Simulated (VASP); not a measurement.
# How PAW data sets and precision settings change a VASP run on CoPtO2, part 3 of 3

A convergence test on CoPtO2: the PAW data sets and precision settings. The atoms are off their equilibrium sites, so that forces can be compared too. The series runs use r2SCAN. The atoms of the start are displaced at random from the sites of a R-3m cell.

VASP 6.6.1, plane waves and PAW; the level of theory is named at each step.

Still holding for the runs below: The k-mesh is coarse for a metal. Oxides and halides of Co are often magnetic insulators, and a metal at this level, without U or exact exchange, may be an artefact.

So far. Step 9 (Precision settings: PREC = Low): The series starts at -20.1988 eV an atom and 2.19 GPa, after 21 cycles in 94 s. Step 10 (Precision settings: PREC = Medium): Against the first of the series the energy moves by +1.42 meV an atom and the pressure by +0.07 GPa, after 21 cycles in 90 s.

### Step 11. Precision settings: PREC = Normal

Level of this step: r2SCAN, spin-polarised from a ferromagnetic start (one magnetic atom a cell); plane waves and PAW (Co, Pt, O) (VASP).

INCAR

```
SYSTEM = CoPtO2
PREC = Normal
ENCUT = 520
EDIFF = 1E-06
NELM = 100
ISMEAR = -1
SIGMA = 0.05
LREAL = .FALSE.
ALGO = Normal
METAGGA = R2SCAN
LASPH = .TRUE.
NBANDS = 25
ISPIN = 2
MAGMOM = 2 0 0 0
LMAXMIX = 4
LORBIT = 11
LWAVE = .FALSE.
LCHARG = .FALSE.
KPAR = 4
ISIF = 2
```

POSCAR

```
CoPtO2
1.0
    1.4122699173      2.4461232507      0.0000000000
   -1.4122699173      2.4461232507      0.0000000000
    0.0000000000     -1.6307488338      5.9393891094
Co Pt O
1 1 2
Direct
    0.4968770000      0.4915190000      0.5063360000
   -0.0017890000     -0.0034570000      0.0112360000
    0.8800190000      0.8864410000      0.6593250000
    0.0967780000      0.1155230000      0.3336470000
```

KPOINTS

```
Automatic mesh
0
Gamma
8 8 4
0 0 0
```

Potentials, in the order of the species: Co, Pt and O (PBE family, release 64).

Command:

```
$ mpirun -np 4 vasp_std
```

The program printed:

```text
[... set-up lines as in an earlier step ...]
 entering main loop
       N       E                     dE             d eps       ncg     rms          rms(c)
DAV:   1     0.184415748114E+03    0.18442E+03   -0.15353E+04 13376   0.141E+03
DAV:   2    -0.749159319540E+02   -0.25933E+03   -0.23286E+03 13952   0.342E+02
DAV:   3    -0.940427082893E+02   -0.19127E+02   -0.18426E+02 16005   0.103E+02
DAV:   4    -0.943365967210E+02   -0.29389E+00   -0.29329E+00 15374   0.128E+01
[...]
DAV:  19    -0.807939361664E+02    0.12652E-04   -0.17165E-05 19522   0.802E-02    0.270E-02
DAV:  20    -0.807939347332E+02    0.14332E-05   -0.51822E-06 17483   0.240E-02    0.178E-02
DAV:  21    -0.807939341966E+02    0.53662E-06   -0.24240E-06 12214   0.359E-02
   1 F= -.80793934E+02 E0= -.80789609E+02  d E =-.865071E-02  mag=     0.0000
```

Wall time 87 s (4 MPI ranks of Intel Xeon Platinum 8488C (Sapphire Rapids), shared host); peak memory 1.2 GiB; 5.7 min of CPU time.

OUTCAR, selected parts (step 11):

```text
  Total        0.2562059      0.0450936      1.4345260      0.0626890     -0.1499926     -0.1536594
  in kB       10.0030391      1.7605895     56.0081455      2.4475662     -5.8561557     -5.9993188
  external PRESSURE =      22.5905914 kB  Pullay stress =       0.0000000 kB

 POSITION                                       TOTAL-FORCE (eV/Angst)
 -----------------------------------------------------------------------------------
      0.00757      1.59203      3.00733        -0.733664      0.557660     -1.548456
      0.00236      4.86109      0.06673        -0.182153      0.108302     -2.204446
     -0.00907      3.24579      3.91599         0.388760     -0.452154      1.692845
     -0.02647     -0.02478      1.98166         0.527056     -0.213809      2.060057
 -----------------------------------------------------------------------------------
    total drift:                               -0.005476      0.002732     -0.003653

  FREE ENERGIE OF THE ION-ELECTRON SYSTEM (eV)
  ---------------------------------------------------
  free  energy   TOTEN  =       -80.7939341966 eV

  energy  without entropy=      -80.7852834872  energy(sigma->0) =      -80.78960884

[... 3 parts as in an earlier step ...]

[... 1 further part left out ...]
[key lines of the parts left out:]
E-fermi :   8.2849
```

Against the first of the series the energy moves by +1.39 meV an atom and the pressure by +0.07 GPa, after 21 cycles in 87 s.

### Step 12. Precision settings: PREC = Single

Changes to INCAR since step 11:

```diff
@@ -1,3 +1,3 @@
 SYSTEM = CoPtO2
-PREC = Normal
+PREC = Single
 ENCUT = 520
```

POSCAR is that of step 11.

KPOINTS is that of step 11.

Command:

```
$ mpirun -np 4 vasp_std
```

The program printed:

```text
[... set-up lines as in an earlier step ...]
 entering main loop
       N       E                     dE             d eps       ncg     rms          rms(c)
DAV:   1     0.184415738584E+03    0.18442E+03   -0.15353E+04 13376   0.141E+03
DAV:   2    -0.749159585573E+02   -0.25933E+03   -0.23286E+03 13952   0.342E+02
DAV:   3    -0.940427259395E+02   -0.19127E+02   -0.18426E+02 16005   0.103E+02
DAV:   4    -0.943366127652E+02   -0.29389E+00   -0.29328E+00 15366   0.128E+01
[...]
DAV:  19    -0.807940246652E+02    0.12667E-04   -0.17146E-05 19568   0.802E-02    0.269E-02
DAV:  20    -0.807940232302E+02    0.14350E-05   -0.52148E-06 17437   0.240E-02    0.178E-02
DAV:  21    -0.807940227037E+02    0.52647E-06   -0.24740E-06 12344   0.361E-02
   1 F= -.80794023E+02 E0= -.80789697E+02  d E =-.865044E-02  mag=     0.0000
```

The job ended after 3.2 min (4 MPI ranks; peak memory 1.1 GiB).

Parts of OUTCAR (step 12):

```text
  Total        0.2475138      0.0307644      1.4457420      0.0584052     -0.1524994     -0.1545780
  in kB        9.6636704      1.2011331     56.4460500      2.2803108     -5.9540299     -6.0351820
  external PRESSURE =      22.4369512 kB  Pullay stress =       0.0000000 kB

 POSITION                                       TOTAL-FORCE (eV/Angst)
 -----------------------------------------------------------------------------------
      0.00757      1.59203      3.00733        -0.738022      0.552833     -1.561353
      0.00236      4.86109      0.06673        -0.179907      0.108484     -2.184299
     -0.00907      3.24579      3.91599         0.390324     -0.450871      1.691837
     -0.02647     -0.02478      1.98166         0.527604     -0.210446      2.053815
 -----------------------------------------------------------------------------------
    total drift:                               -0.014689      0.001375      0.003163

  FREE ENERGIE OF THE ION-ELECTRON SYSTEM (eV)
  ---------------------------------------------------
  free  energy   TOTEN  =       -80.7940227037 eV

  energy  without entropy=      -80.7853722604  energy(sigma->0) =      -80.78969748

[... 3 parts as in an earlier step ...]

[... 1 further part left out ...]
[key lines of the parts left out:]
E-fermi :   8.2850
```

Against the first of the series the energy moves by +1.36 meV an atom and the pressure by +0.05 GPa, after 21 cycles in 3.2 min.

### Step 13. Precision settings: PREC = Accurate

Changes to INCAR since step 12:

```diff
@@ -1,3 +1,3 @@
 SYSTEM = CoPtO2
-PREC = Single
+PREC = Accurate
 ENCUT = 520
```

POSCAR is that of step 12.

KPOINTS is that of step 12.

Command:

```
$ mpirun -np 4 vasp_std
```

The program printed:

```text
[... set-up lines as in an earlier step ...]
 entering main loop
       N       E                     dE             d eps       ncg     rms          rms(c)
[... 21 cycles as in an earlier step ...]
   1 F= -.80794155E+02 E0= -.80789830E+02  d E =-.865086E-02  mag=     0.0000
```

Wall time 3.3 min (4 MPI ranks); peak memory 1.4 GiB.

Parts of OUTCAR (step 13):

```text
[... 7 parts as in an earlier step ...]

[... 1 further part left out ...]
[key lines of the parts left out:]
E-fermi :   8.2848
```

Against the first of the series the energy moves by +1.33 meV an atom and the pressure by +0.08 GPa, after 21 cycles in 3.3 min.

### Step 14. Precision settings: LREAL = Auto

Changes to INCAR since step 13:

```diff
@@ -7,3 +7,3 @@
 SIGMA = 0.05
-LREAL = .FALSE.
+LREAL = Auto
 ALGO = Normal
```

POSCAR is that of step 13.

KPOINTS is that of step 13.

Command:

```
$ mpirun -np 4 vasp_std
```

The program printed:

```text
[banner, memory and clock lines left out]
running    4 mpi-ranks, on    1 nodes
[...]
|                                                                             |
|               ----> ADVICE to this user running VASP <----                  |
|                                                                             |
|     You have a (more or less) 'small supercell' and for smaller cells       |
|     it is recommended to use the reciprocal-space projection scheme!        |
|     The real-space optimization is not efficient for small cells and it     |
|     is also less accurate ...                                               |
|     Therefore, set LREAL=.FALSE. in the INCAR file.                         |
|                                                                             |

 [... a notice as in an earlier step ...]

 LDA part: xc-table for (None), standard interpolation
 [... a notice as in an earlier step ...]

 POSCAR, INCAR and KPOINTS ok, starting setup
[...]
entering main loop
       N       E                     dE             d eps       ncg     rms          rms(c)
DAV:   1     0.184413770441E+03    0.18441E+03   -0.15353E+04 13376   0.141E+03
DAV:   2    -0.749173311520E+02   -0.25933E+03   -0.23286E+03 13952   0.342E+02
DAV:   3    -0.940439356398E+02   -0.19127E+02   -0.18426E+02 16005   0.103E+02
DAV:   4    -0.943378305645E+02   -0.29389E+00   -0.29329E+00 15374   0.128E+01
[...]
DAV:  19    -0.807956789489E+02    0.12606E-04   -0.17121E-05 19529   0.801E-02    0.269E-02
DAV:  20    -0.807956775455E+02    0.14034E-05   -0.51690E-06 17467   0.239E-02    0.177E-02
DAV:  21    -0.807956770408E+02    0.50471E-06   -0.24131E-06 12190   0.359E-02
   1 F= -.80795677E+02 E0= -.80791352E+02  d E =-.865066E-02  mag=     0.0000
```

The job ended after 4.4 min (4 MPI ranks; peak memory 1.2 GiB; 18 min of CPU time).

From OUTCAR (step 14):

```text
  Total        0.2578497      0.0414926      1.4514402      0.0659810     -0.1474290     -0.1519388
  in kB       10.0672169      1.6199947     56.6685268      2.5760931     -5.7560647     -5.9321395
  external PRESSURE =      22.7852461 kB  Pullay stress =       0.0000000 kB

 POSITION                                       TOTAL-FORCE (eV/Angst)
 -----------------------------------------------------------------------------------
      0.00757      1.59203      3.00733        -0.731453      0.555786     -1.546614
      0.00236      4.86109      0.06673        -0.183890      0.106975     -2.204793
     -0.00907      3.24579      3.91599         0.387405     -0.450626      1.693714
     -0.02647     -0.02478      1.98166         0.527937     -0.212134      2.057693
 -----------------------------------------------------------------------------------
    total drift:                               -0.002192      0.002426      0.000872

  FREE ENERGIE OF THE ION-ELECTRON SYSTEM (eV)
  ---------------------------------------------------
  free  energy   TOTEN  =       -80.7956770408 eV

  energy  without entropy=      -80.7870263778  energy(sigma->0) =      -80.79135171

[... 3 parts as in an earlier step ...]

[... 1 further part left out ...]
[key lines of the parts left out:]
E-fermi :   8.2848
```

Against PREC = Accurate, on which this run builds, the energy moves by -0.38 meV an atom while the pressure stays within 0.01 GPa, after 21 cycles in 4.4 min.

### Step 15. Precision settings: ADDGRID on

Changes to INCAR since step 14:

```diff
@@ -7,3 +7,3 @@
 SIGMA = 0.05
-LREAL = Auto
+LREAL = .FALSE.
 ALGO = Normal
@@ -20 +20,2 @@
 ISIF = 2
+ADDGRID = .TRUE.
```

POSCAR is that of step 14.

KPOINTS is that of step 14.

Command:

```
$ mpirun -np 4 vasp_std
```

The program printed:

```text
[... set-up lines as in an earlier step ...]
 entering main loop
       N       E                     dE             d eps       ncg     rms          rms(c)
DAV:   1     0.184416043686E+03    0.18442E+03   -0.15353E+04 13376   0.141E+03
DAV:   2    -0.749156949084E+02   -0.25933E+03   -0.23286E+03 13952   0.342E+02
DAV:   3    -0.940424205275E+02   -0.19127E+02   -0.18426E+02 16005   0.103E+02
DAV:   4    -0.943363090029E+02   -0.29389E+00   -0.29329E+00 15374   0.128E+01
[...]
DAV:  19    -0.807941578953E+02    0.12616E-04   -0.17129E-05 19521   0.801E-02    0.269E-02
DAV:  20    -0.807941564945E+02    0.14009E-05   -0.51783E-06 17468   0.239E-02    0.178E-02
DAV:  21    -0.807941559919E+02    0.50252E-06   -0.24146E-06 12198   0.359E-02
   1 F= -.80794156E+02 E0= -.80789831E+02  d E =-.865085E-02  mag=     0.0000
```

It took 3.7 min on 4 MPI ranks; peak memory 1.8 GiB.

From OUTCAR (step 15):

```text
  Total        0.2583256      0.0465989      1.4441410      0.0650088     -0.1475282     -0.1521672
  in kB       10.0857975      1.8193597     56.3835442      2.5381355     -5.7599365     -5.9410576
  external PRESSURE =      22.7629005 kB  Pullay stress =       0.0000000 kB

 POSITION                                       TOTAL-FORCE (eV/Angst)
 -----------------------------------------------------------------------------------
      0.00757      1.59203      3.00733        -0.731538      0.555920     -1.547459
      0.00236      4.86109      0.06673        -0.183167      0.108795     -2.203473
     -0.00907      3.24579      3.91599         0.388113     -0.452869      1.694706
     -0.02647     -0.02478      1.98166         0.526592     -0.211846      2.056226
 -----------------------------------------------------------------------------------
    total drift:                               -0.001574      0.000888      0.003236

  FREE ENERGIE OF THE ION-ELECTRON SYSTEM (eV)
  ---------------------------------------------------
  free  energy   TOTEN  =       -80.7941559919 eV

  energy  without entropy=      -80.7855051424  energy(sigma->0) =      -80.78983057

[... 3 parts as in an earlier step ...]

[... 1 further part left out ...]
[key lines of the parts left out:]
E-fermi :   8.2848
```

Against PREC = Accurate, on which this run builds, the energy stays within 0.01 meV an atom and the pressure within 0.01 GPa, after 21 cycles in 3.7 min.

### Step 16. Precision settings: LASPH off

Changes to INCAR since step 15:

```diff
@@ -10,3 +10,3 @@
 METAGGA = R2SCAN
-LASPH = .TRUE.
+LASPH = .FALSE.
 NBANDS = 25
@@ -20,2 +20 @@
 ISIF = 2
-ADDGRID = .TRUE.
```

POSCAR is that of step 15.

KPOINTS is that of step 15.

Command:

```
$ mpirun -np 4 vasp_std
```

The program printed:

```text
[... set-up lines as in an earlier step ...]
 entering main loop
       N       E                     dE             d eps       ncg     rms          rms(c)
DAV:   1     0.184416048394E+03    0.18442E+03   -0.15353E+04 13376   0.141E+03
DAV:   2    -0.749156892072E+02   -0.25933E+03   -0.23286E+03 13952   0.342E+02
DAV:   3    -0.940424144057E+02   -0.19127E+02   -0.18426E+02 16005   0.103E+02
DAV:   4    -0.943363028883E+02   -0.29389E+00   -0.29329E+00 15374   0.128E+01
[...]
DAV:  17    -0.796347004946E+02    0.20162E-04   -0.28097E-05 19642   0.707E-02    0.490E-02
DAV:  18    -0.796346974292E+02    0.30654E-05   -0.10028E-05 19084   0.420E-02    0.208E-02
DAV:  19    -0.796346975662E+02   -0.13697E-06   -0.13891E-06  8396   0.178E-02
   1 F= -.79634698E+02 E0= -.79629382E+02  d E =-.106309E-01  mag=     0.0003
```

It took 3.1 min on 4 MPI ranks; peak memory 1.4 GiB.

OUTCAR, selected parts (step 16):

```text
  Total        0.2787611      0.1515974      1.1644201      0.0598053     -0.1081601     -0.1119252
  in kB       10.8836576      5.9188105     45.4624102      2.3349747     -4.2228925     -4.3698917
  external PRESSURE =      20.7549595 kB  Pullay stress =       0.0000000 kB

 POSITION                                       TOTAL-FORCE (eV/Angst)
 -----------------------------------------------------------------------------------
      0.00757      1.59203      3.00733        -0.682200      0.516685     -1.169650
      0.00236      4.86109      0.06673        -0.187849      0.110521     -2.052118
     -0.00907      3.24579      3.91599         0.379397     -0.411966      1.504155
     -0.02647     -0.02478      1.98166         0.490653     -0.215240      1.717613
 -----------------------------------------------------------------------------------
    total drift:                               -0.000418      0.000570      0.002021

  FREE ENERGIE OF THE ION-ELECTRON SYSTEM (eV)
  ---------------------------------------------------
  free  energy   TOTEN  =       -79.6346975662 eV

  energy  without entropy=      -79.6240666840  energy(sigma->0) =      -79.62938213

 magnetization (x)
# of ion       s       p       d       tot
------------------------------------------
    1        0.000   0.000   0.000   0.000
    2        0.000   0.000   0.000   0.000
    3       -0.000  -0.000   0.000  -0.000
    4       -0.000  -0.000   0.000  -0.000
--------------------------------------------------
tot          0.000  -0.000   0.000   0.000

[... 2 parts as in an earlier step ...]

[... 1 further part left out ...]
[key lines of the parts left out:]
E-fermi :   8.2289
```

Against PREC = Accurate, on which this run builds, the energy moves by +290.11 meV an atom and the pressure by -0.20 GPa, after 19 cycles in 3.1 min.

### Step 17. The precision settings series as a table

This step: convergence of r2SCAN results with the precision; plane waves and PAW (VASP 6.6.1).

No new run; the numbers come from the runs before.

Differences are taken from the run with PREC = Normal. Results of the series, by row:

| setting | status | energy less the reference (meV/atom) | pressure (GPa) | largest force difference (meV/Å) | moment (μB) | SCF cycles | wall time (s) |
| --- | --- | --- | --- | --- | --- | --- | --- |
| PREC = Low | converged | -1.386 | 2.192 | 52.09 | 0 | 21 | 94 |
| PREC = Medium | converged | 0.03163 | 2.26 | 11.21 | 0 | 21 | 90 |
| PREC = Normal | converged | 0 | 2.259 | 0 | 0 | 21 | 87 |
| PREC = Single | converged | -0.02216 | 2.244 | 20.15 | 0 | 21 | 191 |
| PREC = Accurate | converged | -0.05525 | 2.277 | 3.859 | 0 | 21 | 198 |
| LREAL = Auto | converged | -0.4357 | 2.279 | 2.364 | 0 | 21 | 266 |
| ADDGRID = .TRUE. | converged | -0.05543 | 2.276 | 3.831 | 0 | 21 | 221 |
| LASPH = .FALSE. | converged | 290.1 | 2.075 | 378.8 | 3.00e-4 | 19 | 187 |

### Step 18. Summary of results

```json
{
  "spread of the pressure over the PAW data sets": "3.92 GPa",
  "spread of the pressure over the precision settings": "0.203 GPa",
  "spread of the energy over the precision settings": "291 meV/atom"
}
```

The choice of data set moves the pressure between -1.57 GPa (gw 64: Co_sv_GW Pt_sv_GW O_GW) and 2.36 GPa (hard 64: Co Pt O_h); the cutoffs differ too (1000, 400, 520 and 540 eV). Among the precision settings, LASPH = .FALSE. moves the energy most against PREC = Accurate (+290.1 meV an atom), and LASPH = .FALSE. the pressure (-0.20 GPa). The fastest converged run is PREC = Normal, at 87 s against 3.3 min; on a shared host such times are rough. LREAL = Auto is slower here: projection in real space pays only in large cells. Data sets differ in their zero of energy, so energies are not compared.

[Lines on the potential files, build, host, timing and source positions are cut from VASP's logs without a mark.]

[Logs are printed without paths, hosts, clocks, repeated set-up lines and the standing remarks that a program may print on its own settings, such as how far it seeks lower states.]

[Hosts, paths, dates, database ids (printed as entryN), source tags and the programs' standing remarks are cut or masked in the printed files.]

[A measured line is paired with the nearest computed mode of its activity, which favours agreement.]

[In band tables of VASP the shares of atoms and orbitals are scaled to a sum of 1 inside the atoms' spheres.]
